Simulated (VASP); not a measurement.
# MgAu (Pm-3m) in VASP: further runs

The runs below take MgAu through single point, relaxation of cell and atoms, with r2SCAN.

Program: VASP 6.6.1. These are calculated values, not measurements. Logs are shortened: lines on timing, memory, paths and dates and some standing lists are left out, and cuts for length are marked.

### Step 1. The cell of the first run

The structure is cubic, space group Pm-3m (No. 221). The conventional cell has a = 3.272 Å, b = 3.272 Å, c = 3.272 Å, α = 90.00°, β = 90.00°, γ = 90.00°. Within 3.7 Å of Mg (site symmetry m-3m) lie 8 Au at 2.83 Å and 6 Mg at 3.27 Å. Within 3.7 Å of Au (site symmetry m-3m) lie 8 Mg at 2.83 Å and 6 Au at 3.27 Å.

### Step 2. Single point, r2SCAN

Contents of POSCAR:

```
MgAu
1.0
    3.2715275235      0.0000000000      0.0000000000
    0.0000000000      3.2715275235      0.0000000000
    0.0000000000      0.0000000000      3.2715275235
Mg Au
1 1
Direct
    0.5000000000      0.5000000000      0.5000000000
    0.0000000000      0.0000000000      0.0000000000
```

Contents of INCAR.step1:

```
SYSTEM = MgAu
PREC = Accurate
ENCUT = 520
ISMEAR = -1
SIGMA = 0.05
LREAL = .False.
LASPH = .True.
NELM = 60
NBANDS = 14
GGA = PE
ALGO = Normal
EDIFF = 1E-4
LWAVE = .True.
LCHARG = .False.
```

Contents of INCAR.step2:

```
SYSTEM = MgAu
PREC = Accurate
ENCUT = 520
EDIFF = 1E-6
ISMEAR = -1
SIGMA = 0.05
LREAL = .False.
LASPH = .True.
NELM = 60
ALGO = Normal
ISIF = 2
LWAVE = .False.
LCHARG = .False.
METAGGA = R2SCAN
LMIXTAU = .True.
NBANDS = 14
ISTART = 1
```

Contents of KPOINTS:

```
Automatic mesh
0
Gamma
  12 12 12
  0 0 0
```

Potentials or basis: VASP PAW PBE potentials, release 64 (Mg, Au).

The run is started by

```
$ cat potpaw_PBE.64/Mg/POTCAR potpaw_PBE.64/Au/POTCAR > POTCAR
$ cp INCAR.step1 INCAR
$ mpirun -np 1 vasp_std > vasp.out
$ cp INCAR.step2 INCAR
$ mpirun -np 1 vasp_std > vasp.out
```

OUTCAR:

```text
SYSTEM = MgAu
   PREC = Accurate
   ENCUT = 520
   EDIFF = 1E-6
   ISMEAR = -1
   LREAL = .False.
   LASPH = .True.
   NELM = 60
   ISIF = 2
   METAGGA = R2SCAN
   ISTART = 1

 ion  position               nearest neighbor table
   1  0.500  0.500  0.500-   2 2.83   2 2.83   2 2.83   2 2.83   2 2.83   2 2.83   2 2.83   2 2.83

   2  0.000  0.000  0.000-   1 2.83   1 2.83   1 2.83   1 2.83   1 2.83   1 2.83   1 2.83   1 2.83

  LATTYP: Found a simple cubic cell.
 ALAT       =     3.2715275235

  Lattice vectors:

 A1 = (   3.2715275235,   0.0000000000,   0.0000000000)
 A2 = (   0.0000000000,   3.2715275235,   0.0000000000)
 A3 = (   0.0000000000,   0.0000000000,   3.2715275235)

Analysis of symmetry for initial positions (statically):
=====================================================================
 Subroutine PRICEL returns:
 Original cell was already a primitive cell.

 Routine SETGRP: Setting up the symmetry group for a
 simple cubic supercell.

 Subroutine GETGRP returns: Found 48 space group operations
 (whereof 48 operations were pure point group operations)
 out of a pool of 48 trial point group operations.

The static configuration has the point symmetry O_h .

Analysis of symmetry for dynamics (positions and initial velocities):
=====================================================================
 Subroutine PRICEL returns:
 Original cell was already a primitive cell.

 Routine SETGRP: Setting up the symmetry group for a
 simple cubic supercell.

 Subroutine GETGRP returns: Found 48 space group operations
 (whereof 48 operations were pure point group operations)
 out of a pool of 48 trial point group operations.

The dynamic configuration has the point symmetry O_h .

 Subroutine INISYM returns: Found 48 space group operations
 (whereof 48 operations are pure point group operations),
 and found     1 'primitive' translations

----------------------------------------------------------------------------------------

                                     Primitive cell

  volume of cell :      35.0148

  direct lattice vectors                    reciprocal lattice vectors
     3.271527524  0.000000000  0.000000000     0.305667610  0.000000000  0.000000000
     0.000000000  3.271527524  0.000000000     0.000000000  0.305667610  0.000000000
     0.000000000  0.000000000  3.271527524     0.000000000  0.000000000  0.305667610

  length of vectors
     3.271527524  3.271527524  3.271527524     0.305667610  0.305667610  0.305667610

  position of ions in fractional coordinates (direct lattice)
     0.500000000  0.500000000  0.500000000
     0.000000000  0.000000000  0.000000000

  ion indices of the primitive-cell ions
   primitive index   ion index
                 1           1
                 2           2

----------------------------------------------------------------------------------------

 KPOINTS: Automatic mesh

Automatic generation of k-mesh.
 Grid dimensions read from file:
 generate k-points for:   12   12   12

 Generating k-lattice:

  Cartesian coordinates                     Fractional coordinates (reciprocal lattice)
     0.025472301  0.000000000  0.000000000     0.083333333  0.000000000  0.000000000
     0.000000000  0.025472301  0.000000000     0.000000000  0.083333333  0.000000000
     0.000000000  0.000000000  0.025472301     0.000000000  0.000000000  0.083333333

  Length of vectors
     0.025472301  0.025472301  0.025472301

  Shift w.r.t. Gamma in fractional coordinates (k-lattice)
     0.000000000  0.000000000  0.000000000

 Subroutine IBZKPT returns following result:
 ===========================================

 Found     84 irreducible k-points:

 Following reciprocal coordinates:
            Coordinates               Weight
  0.000000  0.000000  0.000000      1.000000
  0.083333  0.000000  0.000000      6.000000
  0.166667  0.000000  0.000000      6.000000
  0.250000  0.000000  0.000000      6.000000
  0.333333  0.000000  0.000000      6.000000
  0.416667  0.000000  0.000000      6.000000
[... 16 lines left out ...]
  0.333333  0.333333  0.000000     12.000000
  0.416667  0.333333  0.000000     24.000000
 [... further k-points ...]
   k-points           NKPTS =     84   k-points in BZ     NKDIM =     84   number of bands    NBANDS=     14
   number of dos      NEDOS =    301   number of ions     NIONS =      2
   total plane-waves  NPLWV =  13824
   dimension x,y,z NGX =    24 NGY =   24 NGZ =   24
   dimension x,y,z NGXF=    48 NGYF=   48 NGZF=   48
   ions per type =               1   1
   NGX,Y,Z   is equivalent  to a cutoff of  12.20, 12.20, 12.20 a.u.
   NGXF,Y,Z  is equivalent  to a cutoff of  24.39, 24.39, 24.39 a.u.
 SYSTEM =  MgAu
   PREC   = accura    normal or accurate (medium, high low for compatibility)
   ISTART =      1    job   : 0-new  1-cont  2-samecut
   ICHARG =      0    charge: 1-file 2-atom 10-const
   ISPIN  =      1    spin polarized calculation?
   LNONCOLLINEAR =      F non collinear calculations
   LSORBIT =      F    spin-orbit coupling
   LASPH  =      T    aspherical Exc in radial PAW
   ENCUT  =  520.0 eV  38.22 Ry    6.18 a.u.   6.08  6.08  6.08*2*pi/ulx,y,z
   NELM   =     60;   NELMIN=  2; NELMDL=  0     # of ELM steps
   EDIFF  = 0.1E-05   stopping-criterion for ELM
   LREAL  =      F    real-space projection
   EDIFFG = 0.1E-04   stopping-criterion for IOM
   NSW    =      0    number of steps for IOM
   IBRION =     -1    ionic relax: 0-MD 1-quasi-New 2-CG
   NFREE  =      0    steps in history (QN), initial steepest desc. (CG)
   ISIF   =      2    stress and relaxation
   ISYM   =      2    0-nonsym 1-usesym 2-fastsym
   POTIM  = 0.5000    time-step for ionic-motion
   TEBEG  =    0.0;   TEEND  =   0.0 temperature during run
   PSTRESS=    0.0 pullay stress
   NELECT =      13.0000    total number of electrons
   NUPDOWN=      -1.0000    fix difference up-down
   EMIN   =  10.00;   EMAX   =-10.00  energy-range for DOS
   EFERMI =   0.00;   METHOD = LEGACY
   ISMEAR =    -1;   SIGMA  =   0.05  broadening in eV -4-tet -1-fermi 0-gaus
   EFERMI_NEDOS =   21; number of points for ismear=-14 and -15
   IALGO  =     38    algorithm
   IMIX   =      4    mixing-type and parameters
     AMIX     =   0.40;   BMIX     =  1.00
     AMIX_MAG =   1.60;   BMIX_MAG =  1.00
  volume/ion in A,a.u.               =      17.51       118.15
  Fermi-wavevector in a.u.,A,eV,Ry     =   1.176627  2.223502 18.836591  1.384450
  Thomas-Fermi vector in A             =   2.312987
   LORBIT       =      0    0 simple, 1 ext, 2 COOP (PROOUT), +10 PAW based schemes
   METAGGA = R2SCAN    functional components
   LHFCALC =     F    Hartree Fock is set to
   AEXX    =    0.0000 exact exchange contribution
   IVDW    =     0    specifies the selected vdW correction
   LEPSILON=     F    determine dielectric tensor
   LRPA    =     F    only Hartree local field effects (RPA)
 non-spin polarized calculation
  energy-cutoff  :      520.00
  volume of cell :       35.01
 maximum number of plane-waves:       968
   NGX = 13   NGY = 13   NGZ = 13

 number of electron      12.9999995 magnetization

 Free energy of the ion-electron system (eV)
  ---------------------------------------------------
  ext. energy  EPLUGINS =         0.00000000
  ---------------------------------------------------
  free energy    TOTEN  =       -55.99481134 eV

  energy without entropy =      -55.98994267  energy(sigma->0) =      -55.99237701

 E-fermi :   6.6301     XC(G=0): -11.7794

 val. band max:        6.6001549188   @ k =   0.5000   0.4167   0.2500
 cond. band min:       6.6866989307   @ k =   0.3333   0.1667   0.0833
 fundamental gap:      0.0865440118
 Fermi energy:         6.6300678937

 k-point     1 :       0.0000    0.0000    0.0000
  band No.  band energies     occupation
      1      -2.8416      2.00000
      2       0.6015      2.00000
      3       0.6015      2.00000
      4       2.4107      2.00000
      5       2.4107      2.00000
      6       2.4107      2.00000
      7      12.4074      0.00000
      8      12.4074      0.00000
      9      12.4074      0.00000
     10      16.0174      0.00000
     11      16.0174      0.00000
     12      17.7085      0.00000
     13      25.0141      0.00000
     14      25.0141      0.00000

 k-point     2 :       0.0833    0.0000    0.0000
  band No.  band energies     occupation
      1      -2.7255      2.00000
      2       0.6205      2.00000
      3       0.6556      2.00000
      4       2.3566      2.00000
      5       2.3566      2.00000
      6       2.4166      2.00000
      7      11.4145      0.00000
      8      12.5653      0.00000
      9      12.5653      0.00000
     10      15.9206      0.00000
     11      16.5648      0.00000
     12      18.3579      0.00000
     13      24.5596      0.00000
     14      24.5596      0.00000

 k-point     3 :       0.1667    0.0000    0.0000
  band No.  band energies     occupation
      1      -2.3884      2.00000
      2       0.6730      2.00000
      3       0.8141      2.00000
      4       2.2139      2.00000
      5       2.2139      2.00000
      6       2.4329      2.00000
      7       9.6294      0.00000
      8      13.0140      0.00000
      9      13.0140      0.00000
     10      15.6571      0.00000
     11      17.0285      0.00000
     12      20.2828      0.00000
     13      23.3938      0.00000
     14      23.3938      0.00000
[... 324 lines left out ...]
 k-point    23 :       0.3333    0.3333    0.0000
  band No.  band energies     occupation
      1      -0.0124      2.00000
      2       0.6800      2.00000
      3       1.9226      2.00000
      4       1.9503      2.00000
      5       2.0402      2.00000
      6       2.2225      2.00000
      7       7.0432      0.00052
      8       8.4850      0.00000
      9      13.3813      0.00000
     10      16.8919      0.00000
     11      18.2979      0.00000
     12      20.5081      0.00000
     13      20.6726      0.00000
     14      22.7501      0.00000

 k-point    24 :       0.4167    0.3333    0.0000
  band No.  band energies     occupation
      1       0.2140      2.00000
      2       0.5795      2.00000
      3       1.8166      2.00000
      4       1.9568      2.00000
      5       2.1534      2.00000
      6       3.1252      2.00000
      7       5.8287      2.00000
      8       8.6599      0.00000
      9      12.4624      0.00000
     10      17.8870      0.00000
     11      18.4605      0.00000
     12      19.8133      0.00000
     13      20.2871      0.00000
     14      22.8763      0.00000

 [... further k-points ...]

------------------------ aborting loop because EDIFF is reached ----------------------------------------

  FORCE on cell =-STRESS in cart. coord.  units (eV):
  Direction    XX          YY          ZZ          XY          YZ          ZX
  --------------------------------------------------------------------------------------
  -------------------------------------------------------------------------------------
  Total       -0.0983305     -0.0983305     -0.0983305      0.0000000      0.0000000     -0.0000000
  in kB       -4.4993213     -4.4993213     -4.4993213      0.0000000      0.0000000     -0.0000000
  external PRESSURE =      -4.4993213 kB  Pullay stress =       0.0000000 kB

 VOLUME and BASIS-vectors are now :
 -----------------------------------------------------------------------------
  energy-cutoff  :      520.00
  volume of cell :       35.01
      direct lattice vectors                 reciprocal lattice vectors
     3.271527524  0.000000000  0.000000000     0.305667610  0.000000000  0.000000000
     0.000000000  3.271527524  0.000000000     0.000000000  0.305667610  0.000000000
     0.000000000  0.000000000  3.271527524     0.000000000  0.000000000  0.305667610

 POSITION                                       TOTAL-FORCE (eV/Angst)
 -----------------------------------------------------------------------------------
      1.63576      1.63576      1.63576         0.000000      0.000000      0.000000
      0.00000      0.00000      0.00000         0.000000      0.000000      0.000000
 -----------------------------------------------------------------------------------
    total drift:                                0.000000      0.000000      0.000000

  FREE ENERGIE OF THE ION-ELECTRON SYSTEM (eV)
  ---------------------------------------------------
  free  energy   TOTEN  =       -55.9948113437 eV

  energy  without entropy=      -55.9899426671  energy(sigma->0) =      -55.99237701
```

It took 60 s on 1 thread of AMD EPYC 9R45 (Zen 5), shared host; peak memory 0.15 GiB.

What came out:

| Quantity | Value |
| --- | --- |
| Free energy | -55.9948 eV |
| Pressure | -0.4 GPa |
| Band gap on the k mesh | zero (an odd number of electrons rules out a gap without spin polarisation) |

Caveat: the PAW data sets were made with another functional, which shifts forces and pressure a little; spin-orbit coupling is left out, which moves the levels of the heavy elements.

### Step 3. Single point, r2SCAN

POSCAR is that of step 2.

Contents of INCAR.step1:

```
PREC = Accurate ; ENCUT = 520
ISMEAR = -1 ; SIGMA = 0.05
LREAL = False ; LASPH = True
NELM = 60 ; NBANDS = 14
GGA = PE ; ALGO = Normal
EDIFF = 1E-4 ; LWAVE = True
LCHARG = False
```

Contents of INCAR.step2:

```
PREC = Accurate ; ENCUT = 520
EDIFF = 1E-7 ; ISMEAR = -1
SIGMA = 0.05 ; LREAL = False
LASPH = True ; NELM = 60
ALGO = Normal ; ISIF = 2
LWAVE = False ; LCHARG = True
METAGGA = R2SCAN ; LMIXTAU = True
LELF = True ; LVHAR = True
NBANDS = 14 ; ISTART = 1
```

Contents of KPOINTS:

```
Automatic mesh
0
Gamma
  12 12 12
```

Potentials or basis: VASP PAW PBE potentials, release 64 (Mg, Au).

The run is started by

```
$ cat potpaw_PBE.64/Mg/POTCAR potpaw_PBE.64/Au/POTCAR > POTCAR
$ cp INCAR.step1 INCAR
$ mpirun -np 1 vasp_std > vasp.out
$ cp INCAR.step2 INCAR
$ mpirun -np 1 vasp_std > vasp.out
```

Wall time 62 s (1 thread of AMD EPYC 9R45 (Zen 5), shared host); peak memory 0.15 GiB.

Results (log left out):

```yaml
Free_energy: -55.9948 eV
Pressure: -0.5 GPa
Band_gap_on_the_k_mesh: zero (an odd number of electrons rules out a gap without spin polarisation)
```

Levels at points of the mesh, in eV from the Fermi level:
```csv
k point,band 4,band 5,band 6,band 7,band 8,band 9
"(0.00, 0.00, 0.00)",-4.22,-4.22,-4.22,5.78,5.78,5.78
"(0.50, 0.00, 0.00)",-4.94,-4.32,-4.13,-2.67,7.97,8.99
"(0.50, 0.50, 0.00)",-4.83,-3.47,-1.35,-1.35,-0.62,4.42
"(0.50, 0.50, 0.50)",-3.43,-3.43,2.09,2.09,2.09,2.69
```

Caveat: the PAW data sets were made with another functional, which shifts forces and pressure a little; spin-orbit coupling is left out, which moves the levels of the heavy elements.

### Step 4. Relaxation of cell and atoms, r2SCAN

This run uses another cell than the first one, of 17.31 Å³/atom.

Contents of POSCAR:

```
MgAu
1.0
    3.2590000000      0.0000000000      0.0000000000
    0.0000000000      3.2590000000      0.0000000000
    0.0000000000      0.0000000000      3.2590000000
Mg Au
1 1
Direct
    0.5000000000      0.5000000000      0.5000000000
    0.0000000000      0.0000000000      0.0000000000
```

Contents of INCAR.step1:

```
SYSTEM = MgAu
ALGO = Normal
EDIFF = 1E-4
ENCUT = 600
GGA = PE
ISMEAR = -1
LASPH = .True.
LCHARG = .False.
LREAL = .False.
LWAVE = .True.
NELM = 100
PREC = Accurate
SIGMA = 0.05
```

Contents of INCAR.step2:

```
SYSTEM = MgAu
ALGO = Normal
EDIFF = 1E-7
EDIFFG = -0.002
ENCUT = 600
IBRION = 2
ISIF = 3
ISMEAR = -1
ISTART = 1
LASPH = .True.
LCHARG = .False.
LMIXTAU = .True.
LREAL = .False.
LWAVE = .False.
METAGGA = R2SCAN
NELM = 100
NSW = 100
PREC = Accurate
SIGMA = 0.05
```

Contents of KPOINTS:

```
k-points
0
Gamma
  12 12 12
  0 0 0
```

The run is started by

```
$ cat potpaw_PBE.64/Mg/POTCAR potpaw_PBE.64/Au/POTCAR > POTCAR
$ cp INCAR.step1 INCAR
$ mpirun -np 1 vasp_std > vasp.out
$ cp INCAR.step2 INCAR
$ mpirun -np 1 vasp_std > vasp.out
```

Run time: 3 min. Hardware: 1 thread of AMD EPYC 9R45 (Zen 5), shared host; peak memory 0.18 GiB.

Results (log left out):

| Item | Value |
| --- | --- |
| Free energy | -55.9949 eV |
| Relaxed volume | 17.43 Å³/atom |
| Relaxed cell | a = 3.267 Å, b = 3.267 Å, c = 3.267 Å, α = 90.00°, β = 90.00°, γ = 90.00° |
| Space group after relaxing (to 0.1 Å) | Pm-3m (No. 221) |
| Energy gained by relaxing | 0.2 meV/atom |
| Ionic steps | 3 |
| Pressure after relaxing | 0.0 GPa |
| Band gap on the k mesh | zero (an odd number of electrons rules out a gap without spin polarisation) |

Step by step:
```
step  energy change (eV)  largest force (eV/Å)  pressure (GPa)  volume (Å³)
   1              0.0000                0.0000            0.67        34.61
   2             -0.0004                0.0000           -0.30        34.98
   3             -0.0005                0.0000            0.01        34.85
```

Final structure:
```yaml
crystal:
  lattice:
    - [3.26652, 0.00000, 0.00000]
    - [0.00000, 3.26652, 0.00000]
    - [0.00000, 0.00000, 3.26652]
  atoms:
    - { symbol: Mg, position: [0.50000, 0.50000, 0.50000] }
    - { symbol: Au, position: [0.00000, 0.00000, 0.00000] }
```

Levels at points of the mesh, in eV from the Fermi level:
| k point | band 4 | band 5 | band 6 | band 7 | band 8 | band 9 |
| --- | --- | --- | --- | --- | --- | --- |
| (0.00, 0.00, 0.00) | -4.23 | -4.23 | -4.23 | 5.79 | 5.79 | 5.79 |
| (0.50, 0.00, 0.00) | -4.96 | -4.33 | -4.14 | -2.67 | 7.97 | 9.01 |
| (0.50, 0.50, 0.00) | -4.84 | -3.48 | -1.36 | -1.36 | -0.61 | 4.45 |
| (0.50, 0.50, 0.50) | -3.43 | -3.43 | 2.08 | 2.08 | 2.08 | 2.72 |

Caveat: the PAW data sets were made with another functional, which shifts forces and pressure a little; spin-orbit coupling is left out, which moves the levels of the heavy elements.

The gap in the log of VASP goes by the Fermi energy; the results here count the filled bands.